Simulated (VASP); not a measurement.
# Y3Ge8Rh8 (a cell with a defect) in VASP: single point with PBEsol

Aim: the single point of Y3Ge8Rh8 (a cell with a defect) with PBEsol.

All numbers are computed with VASP 6.6.1; they aren't measurements. Logs are shortened: lines on timing, memory, paths and dates and some standing lists are left out, and cuts for length are marked.

### 1 The cell of the first run

The cell holds a defect, 19 atoms: a = 8.326 Å, b = 8.326 Å, c = 5.956 Å, α = 69.55°, β = 69.55°, γ = 90.00°.

### 2 Single point, PBEsol

Input file INCAR:

```
PREC = Accurate ; ENCUT = 520
EDIFF = 1E-6 ; ISMEAR = 1
SIGMA = 0.15 ; LREAL = Auto
LASPH = True ; NELM = 60
ALGO = Normal ; ISIF = 2
LWAVE = False ; LCHARG = False
GGA = PS ; NBANDS = 148
```

Input file KPOINTS:

```
Automatic mesh
0
Gamma
  2 2 3
```

Input file POSCAR:

```
Y3Ge8Rh8
1.0
    0.0000000000      8.3255460000      0.0000004000
    8.3255460000      0.0000000000      0.0000004000
    2.0813867500      2.0813867500     -5.1778488000
Y Ge Rh
3 8 8
Direct
   -0.0002212914     -0.0005135245     -0.0002174649
   -0.5002606762      0.4994243895     -0.0001295906
    0.4996980474     -0.0006171271     -0.0000351112
    0.1832291640      0.1918543040      0.2495803180
    0.3074327195      0.3159345042      0.7501785779
    0.1847351510      0.6844234598      0.2483464460
    0.3090412982      0.8086773581      0.7471362329
    0.6905443256      0.1901985224      0.2525669255
    0.8147963117      0.3145862354      0.7513489872
    0.6921072493      0.6829674283      0.2494761048
    0.8162476458      0.8070137770      0.7501751788
    0.3753781177      0.1238405008      0.4998750059
    0.1255281784      0.3736633758      0.4999298550
    0.3801942212      0.6281836023      0.4876597407
    0.1285400011      0.8799421314      0.4875606648
    0.8709639339      0.1189548764      0.5123087789
    0.6193441536      0.3706881496      0.5120604132
    0.8740121111      0.6252908861      0.4996788627
    0.6242044365      0.8750661818      0.4998043975
```

Potentials or basis: VASP PAW PBE potentials, release 64 (Y_sv, Ge_d, Rh_pv).

On the command line:

```console
$ cat potpaw_PBE.64/Y_sv/POTCAR potpaw_PBE.64/Ge_d/POTCAR potpaw_PBE.64/Rh_pv/POTCAR > POTCAR
$ mpirun -np 1 vasp_std > vasp.out
```

OUTCAR:

```text
PREC = Accurate
   ENCUT = 520
   EDIFF = 1E-6
   ISMEAR = 1
   LREAL = Auto
   LASPH = True
   NELM = 60
   ISIF = 2
   GGA = PS

 ion  position               nearest neighbor table
   1  1.000  0.999  1.000-   5 3.21  10 3.21   6 3.21   9 3.21   4 3.22  11 3.22   8 3.22   7 3.22
                            16 3.28  15 3.28  13 3.32  18 3.32  12 3.32  19 3.32  15 3.36  16 3.36
   2  0.500  0.499  1.000-   4 3.21  11 3.21   9 3.21   6 3.21   5 3.22  10 3.22   7 3.22   8 3.22
                            17 3.28  14 3.28  13 3.32  18 3.32  12 3.32  19 3.33  14 3.36  17 3.36
   3  0.500  0.999  1.000-   6 3.24   9 3.25  10 3.26   5 3.26   4 3.26  11 3.26   7 3.26   8 3.26
                            15 3.27  14 3.27  16 3.27  17 3.27  19 3.32  12 3.32  12 3.32  19 3.32
   4  0.183  0.192  0.250-  13 2.41  15 2.44  16 2.46  12 2.49   5 2.59   2 3.21   1 3.22   3 3.26

   5  0.307  0.316  0.750-  13 2.41  17 2.44  14 2.46  12 2.49   4 2.59   1 3.21   2 3.22   3 3.26

   6  0.185  0.684  0.248-  18 2.44  13 2.44  15 2.46  14 2.46   7 2.60   2 3.21   1 3.21   3 3.24

   7  0.309  0.809  0.747-  14 2.45  15 2.45  12 2.47  19 2.47   6 2.60   2 3.22   1 3.22   3 3.26

   8  0.691  0.190  0.253-  17 2.45  16 2.45  19 2.47  12 2.47   9 2.60   1 3.22   2 3.22   3 3.26

   9  0.815  0.315  0.751-  13 2.44  18 2.44  17 2.46  16 2.46   8 2.60   2 3.21   1 3.21   3 3.25

  10  0.692  0.683  0.249-  18 2.41  14 2.44  17 2.46  19 2.49  11 2.59   1 3.21   2 3.22   3 3.26

  11  0.816  0.807  0.750-  18 2.41  16 2.44  15 2.46  19 2.49  10 2.59   2 3.21   1 3.22   3 3.26

  12  0.375  0.124  0.500-   7 2.47   8 2.47   5 2.49   4 2.49  15 2.93  17 2.93  19 2.93  13 2.94
                             3 3.32   3 3.32   1 3.32   2 3.32
  13  0.126  0.374  0.500-   4 2.41   5 2.41   9 2.44   6 2.44  12 2.94  18 2.96  14 2.96  16 2.96
                             1 3.32   2 3.32
  14  0.380  0.628  0.488-  10 2.44   7 2.45   6 2.46   5 2.46  19 2.93  17 2.93  13 2.96  15 2.96
                             3 3.27   2 3.28   2 3.36
  15  0.129  0.880  0.488-   4 2.44   7 2.45   6 2.46  11 2.46  12 2.93  16 2.93  18 2.96  14 2.96
                             3 3.27   1 3.28   1 3.36
  16  0.871  0.119  0.512-  11 2.44   8 2.45   9 2.46   4 2.46  19 2.93  15 2.93  13 2.96  17 2.96
                             3 3.27   1 3.28   1 3.36
  17  0.619  0.371  0.512-   5 2.44   8 2.45   9 2.46  10 2.46  12 2.93  14 2.93  18 2.96  16 2.96
                             3 3.27   2 3.28   2 3.36
  18  0.874  0.625  0.500-  10 2.41  11 2.41   6 2.44   9 2.44  19 2.94  13 2.96  17 2.96  15 2.96
                             1 3.32   2 3.32
  19  0.624  0.875  0.500-   8 2.47   7 2.47  11 2.49  10 2.49  16 2.93  14 2.93  12 2.93  18 2.94
                             3 3.32   3 3.32   1 3.32   2 3.33

  LATTYP: Found a base centered monoclinic cell.
 ALAT       =    11.7741000674
 B/A-ratio  =     1.0000000000
 C/A-ratio  =     0.5058598057
 COS(beta)  =    -0.4942080737

  Lattice vectors:

 A1 = (   0.0000000000,  -8.3255460000,  -0.0000004000)
 A2 = (  -8.3255460000,   0.0000000000,  -0.0000004000)
 A3 = (   2.0813867500,   2.0813867500,  -5.1778488000)

Analysis of symmetry for initial positions (statically):
=====================================================================
 Subroutine PRICEL returns:
 Original cell was already a primitive cell.

 Routine SETGRP: Setting up the symmetry group for a
 base centered monoclinic supercell.

 Subroutine GETGRP returns: Found  1 space group operations
 (whereof  1 operations were pure point group operations)
 out of a pool of  4 trial point group operations.

The static configuration has the point symmetry C_1 .

Analysis of symmetry for dynamics (positions and initial velocities):
=====================================================================
 Subroutine PRICEL returns:
 Original cell was already a primitive cell.

 Routine SETGRP: Setting up the symmetry group for a
 base centered monoclinic supercell.

 Subroutine GETGRP returns: Found  1 space group operations
 (whereof  1 operations were pure point group operations)
 out of a pool of  4 trial point group operations.

The dynamic configuration has the point symmetry C_1 .

 Subroutine INISYM returns: Found  1 space group operations
 (whereof  1 operations are pure point group operations),
 and found     1 'primitive' translations

----------------------------------------------------------------------------------------

                                     Primitive cell

  volume of cell :     358.9011

  direct lattice vectors                    reciprocal lattice vectors
     0.000000000  8.325546000  0.000000400    -0.000000002  0.120112240  0.048282603
     8.325546000  0.000000000  0.000000400     0.120112240 -0.000000002  0.048282603
     2.081386750  2.081386750 -5.177848800     0.000000009  0.000000009 -0.193130391

  length of vectors
     8.325546000  8.325546000  5.956043972     0.129453312  0.129453312  0.193130391

  position of ions in fractional coordinates (direct lattice)
     0.999778709  0.999486475  0.999782535
     0.499739324  0.499424389  0.999870409
     0.499698047  0.999382873  0.999964889
     0.183229164  0.191854304  0.249580318
     0.307432719  0.315934504  0.750178578
     0.184735151  0.684423460  0.248346446
[... 11 lines left out ...]
     0.874012111  0.625290886  0.499678863
     0.624204437  0.875066182  0.499804398

  ion indices of the primitive-cell ions
   primitive index   ion index
                 1           1
                 2           2
                 3           3
                 4           4
                 5           5
                 6           6
[... 11 lines left out ...]
                18          18
                19          19

----------------------------------------------------------------------------------------

 KPOINTS: Automatic mesh

Automatic generation of k-mesh.
 Grid dimensions read from file:
 generate k-points for:    2    2    3

 Generating k-lattice:

  Cartesian coordinates                     Fractional coordinates (reciprocal lattice)
    -0.000000001  0.060056120  0.024141302     0.500000000  0.000000000  0.000000000
     0.060056120 -0.000000001  0.024141302     0.000000000  0.500000000  0.000000000
     0.000000003  0.000000003 -0.064376797     0.000000000  0.000000000  0.333333333

  Length of vectors
     0.064726656  0.064726656  0.064376797

  Shift w.r.t. Gamma in fractional coordinates (k-lattice)
     0.000000000  0.000000000  0.000000000

 Subroutine IBZKPT returns following result:
 ===========================================

 Found      8 irreducible k-points:

 Following reciprocal coordinates:
            Coordinates               Weight
  0.000000  0.000000  0.000000      1.000000
  0.500000  0.000000  0.000000      1.000000
  0.000000  0.500000  0.000000      1.000000
  0.500000  0.500000  0.000000      1.000000
 -0.000000 -0.000000  0.333333      2.000000
  0.500000  0.000000  0.333333      2.000000
  0.000000  0.500000 -0.333333      2.000000
  0.500000  0.500000  0.333333      2.000000
   k-points           NKPTS =      8   k-points in BZ     NKDIM =      8   number of bands    NBANDS=    148
   number of dos      NEDOS =    301   number of ions     NIONS =     19
   total plane-waves  NPLWV = 196608
   dimension x,y,z NGX =    64 NGY =   64 NGZ =   48
   dimension x,y,z NGXF=   128 NGYF=  128 NGZF=   96
   ions per type =               3   8   8
   NGX,Y,Z   is equivalent  to a cutoff of  12.78, 12.78, 13.40 a.u.
   NGXF,Y,Z  is equivalent  to a cutoff of  25.56, 25.56, 26.80 a.u.
 SYSTEM =  unknown system
   PREC   = accura    normal or accurate (medium, high low for compatibility)
   ISTART =      0    job   : 0-new  1-cont  2-samecut
   ICHARG =      2    charge: 1-file 2-atom 10-const
   ISPIN  =      1    spin polarized calculation?
   LNONCOLLINEAR =      F non collinear calculations
   LSORBIT =      F    spin-orbit coupling
   LASPH  =      T    aspherical Exc in radial PAW
   ENCUT  =  520.0 eV  38.22 Ry    6.18 a.u.  15.48 15.48 11.07*2*pi/ulx,y,z
   NELM   =     60;   NELMIN=  2; NELMDL= -5     # of ELM steps
   EDIFF  = 0.1E-05   stopping-criterion for ELM
   LREAL  =      T    real-space projection
   EDIFFG = 0.1E-04   stopping-criterion for IOM
   NSW    =      0    number of steps for IOM
   IBRION =     -1    ionic relax: 0-MD 1-quasi-New 2-CG
   NFREE  =      0    steps in history (QN), initial steepest desc. (CG)
   ISIF   =      2    stress and relaxation
   ISYM   =      2    0-nonsym 1-usesym 2-fastsym
   POTIM  = 0.5000    time-step for ionic-motion
   TEBEG  =    0.0;   TEEND  =   0.0 temperature during run
   PSTRESS=    0.0 pullay stress
   NELECT =     265.0000    total number of electrons
   NUPDOWN=      -1.0000    fix difference up-down
   EMIN   =  10.00;   EMAX   =-10.00  energy-range for DOS
   EFERMI =   0.00;   METHOD = LEGACY
   ISMEAR =     1;   SIGMA  =   0.15  broadening in eV -4-tet -1-fermi 0-gaus
   EFERMI_NEDOS =   21; number of points for ismear=-14 and -15
   IALGO  =     38    algorithm
   IMIX   =      4    mixing-type and parameters
     AMIX     =   0.40;   BMIX     =  1.00
     AMIX_MAG =   1.60;   BMIX_MAG =  1.00
  volume/ion in A,a.u.               =      18.89       127.47
  Fermi-wavevector in a.u.,A,eV,Ry     =   1.479671  2.796173 29.788955  2.189426
  Thomas-Fermi vector in A             =   2.593800
   LORBIT       =      0    0 simple, 1 ext, 2 COOP (PROOUT), +10 PAW based schemes
   GGA     = PS    functional components
   LHFCALC =     F    Hartree Fock is set to
   AEXX    =    0.0000 exact exchange contribution
   IVDW    =     0    specifies the selected vdW correction
   LEPSILON=     F    determine dielectric tensor
   LRPA    =     F    only Hartree local field effects (RPA)
 non-spin polarized calculation
 Methfessel and Paxton  Order N= 1 SIGMA  =   0.15
  energy-cutoff  :      520.00
  volume of cell :      358.90
 maximum number of plane-waves:      9691
 NGX is ok and might be reduce to    64
   NGX = 31   NGY = 31   NGZ = 23

 number of electron     265.0000000 magnetization

 Free energy of the ion-electron system (eV)
  ---------------------------------------------------
  ext. energy  EPLUGINS =         0.00000000
  ---------------------------------------------------
  free energy    TOTEN  =      -139.21683103 eV

  energy without entropy =     -139.19334487  energy(sigma->0) =     -139.20900231

 E-fermi :   6.8336     XC(G=0): -11.6169

 val. band max:        6.8145337267   @ k =   0.0000   0.5000  -0.3333
 cond. band min:       6.8461704288   @ k =   0.0000   0.5000   0.0000
 fundamental gap:      0.0316367021
 Fermi energy:         6.8335783681

 k-point     1 :       0.0000    0.0000    0.0000
  band No.  band energies     occupation
      1     -39.6097      2.00000
      2     -39.6032      2.00000
      3     -39.5928      2.00000
      4     -39.5792      2.00000
      5     -39.5174      2.00000
      6     -39.5126      2.00000
[... 136 lines left out ...]
    143       9.2606     -0.00000
    144       9.5929     -0.00000

 k-point     2 :       0.5000    0.0000    0.0000
  band No.  band energies     occupation
      1     -39.5976      2.00000
      2     -39.5925      2.00000
      3     -39.5885      2.00000
      4     -39.5620      2.00000
      5     -39.5589      2.00000
      6     -39.5523      2.00000
[... 1018 lines left out ...]
    143       8.7652     -0.00000
    144       9.0528     -0.00000
 [bands above 144 left out]

------------------------ aborting loop because EDIFF is reached ----------------------------------------

  FORCE on cell =-STRESS in cart. coord.  units (eV):
  Direction    XX          YY          ZZ          XY          YZ          ZX
  --------------------------------------------------------------------------------------
  -------------------------------------------------------------------------------------
  Total      -15.9763056    -15.9881200    -11.6300045      0.0970471      0.6984398      0.6941856
  in kB      -71.3201274    -71.3728682    -51.9177229      0.4332300      3.1179181      3.0989270
  external PRESSURE =     -64.8702395 kB  Pullay stress =       0.0000000 kB

 VOLUME and BASIS-vectors are now :
 -----------------------------------------------------------------------------
  energy-cutoff  :      520.00
  volume of cell :      358.90
      direct lattice vectors                 reciprocal lattice vectors
     0.000000000  8.325546000  0.000000400    -0.000000002  0.120112240  0.048282603
     8.325546000  0.000000000  0.000000400     0.120112240 -0.000000002  0.048282603
     2.081386750  2.081386750 -5.177848800     0.000000009  0.000000009 -0.193130391

 POSITION                                       TOTAL-FORCE (eV/Angst)
 -----------------------------------------------------------------------------------
     10.40220     10.40464     -5.17672        -0.000871     -0.000041     -0.000344
      6.23910      6.24172     -5.17718        -0.000178      0.000133     -0.000142
     10.40172      6.24157     -5.17767         0.000628      0.000981      0.001496
      2.11677      2.04496     -1.29229        -0.001717     -0.000826      0.020622
      4.19174      4.12096     -3.88431         0.001562     -0.000042     -0.022329
      6.21510      2.05493     -1.28590        -0.004561     -0.003179      0.017119
[... 11 lines left out ...]
      6.24591      8.31665     -2.58726         0.001587     -0.000993     -0.002671
      8.32569      6.23713     -2.58791        -0.002768     -0.000504     -0.000369
 -----------------------------------------------------------------------------------
    total drift:                               -0.002682     -0.001314     -0.002510

  FREE ENERGIE OF THE ION-ELECTRON SYSTEM (eV)
  ---------------------------------------------------
  free  energy   TOTEN  =      -139.2168310261 eV

  energy  without entropy=     -139.1933448736  energy(sigma->0) =     -139.20900231
```

Wall time 20 min (1 thread of Intel Xeon Platinum 8375C at 2.90GHz (Ice Lake), shared host); peak memory 0.64 GiB.

What came out:

```
Free energy            : -139.2168 eV
Pressure               : -6.5 GPa
Largest force          : 0.022 eV/Å
Band gap on the k mesh : zero (an odd number of electrons rules out a gap without spin polarisation)
```

Forces in eV/Å, atoms in the order of the input:
```
Y   -0.001  0.000  0.000
Y    0.000  0.000  0.000
Y    0.001  0.001  0.001
Ge  -0.002 -0.001  0.021
Ge   0.002  0.000 -0.022
Ge  -0.005 -0.003  0.017
Ge   0.002  0.000 -0.020
Ge  -0.001  0.000  0.020
Ge   0.001  0.004 -0.018
Ge  -0.002  0.000  0.020
Ge   0.002  0.003 -0.020
Rh   0.002 -0.003  0.001
Rh  -0.001  0.002  0.001
Rh   0.003 -0.001  0.002
Rh  -0.004  0.002 -0.002
Rh   0.004 -0.003  0.004
Rh  -0.001  0.001  0.000
Rh   0.002 -0.001 -0.003
Rh  -0.003 -0.001  0.000
```

Stress tensor (GPa, compression positive):
```
-7.13  0.04  0.31
 0.04 -7.14  0.31
 0.31  0.31 -5.19
```

Caveat: the k points lie up to 0.41 Å⁻¹ apart, too coarse for converged energies and pressures of a metal; the PAW data sets were made with another functional, which shifts forces and pressure a little; an odd number of electrons without spin polarisation forces a metal; a magnetic or distorted state may lie lower.

The gap in the log of VASP goes by the Fermi energy; the results here count the filled bands.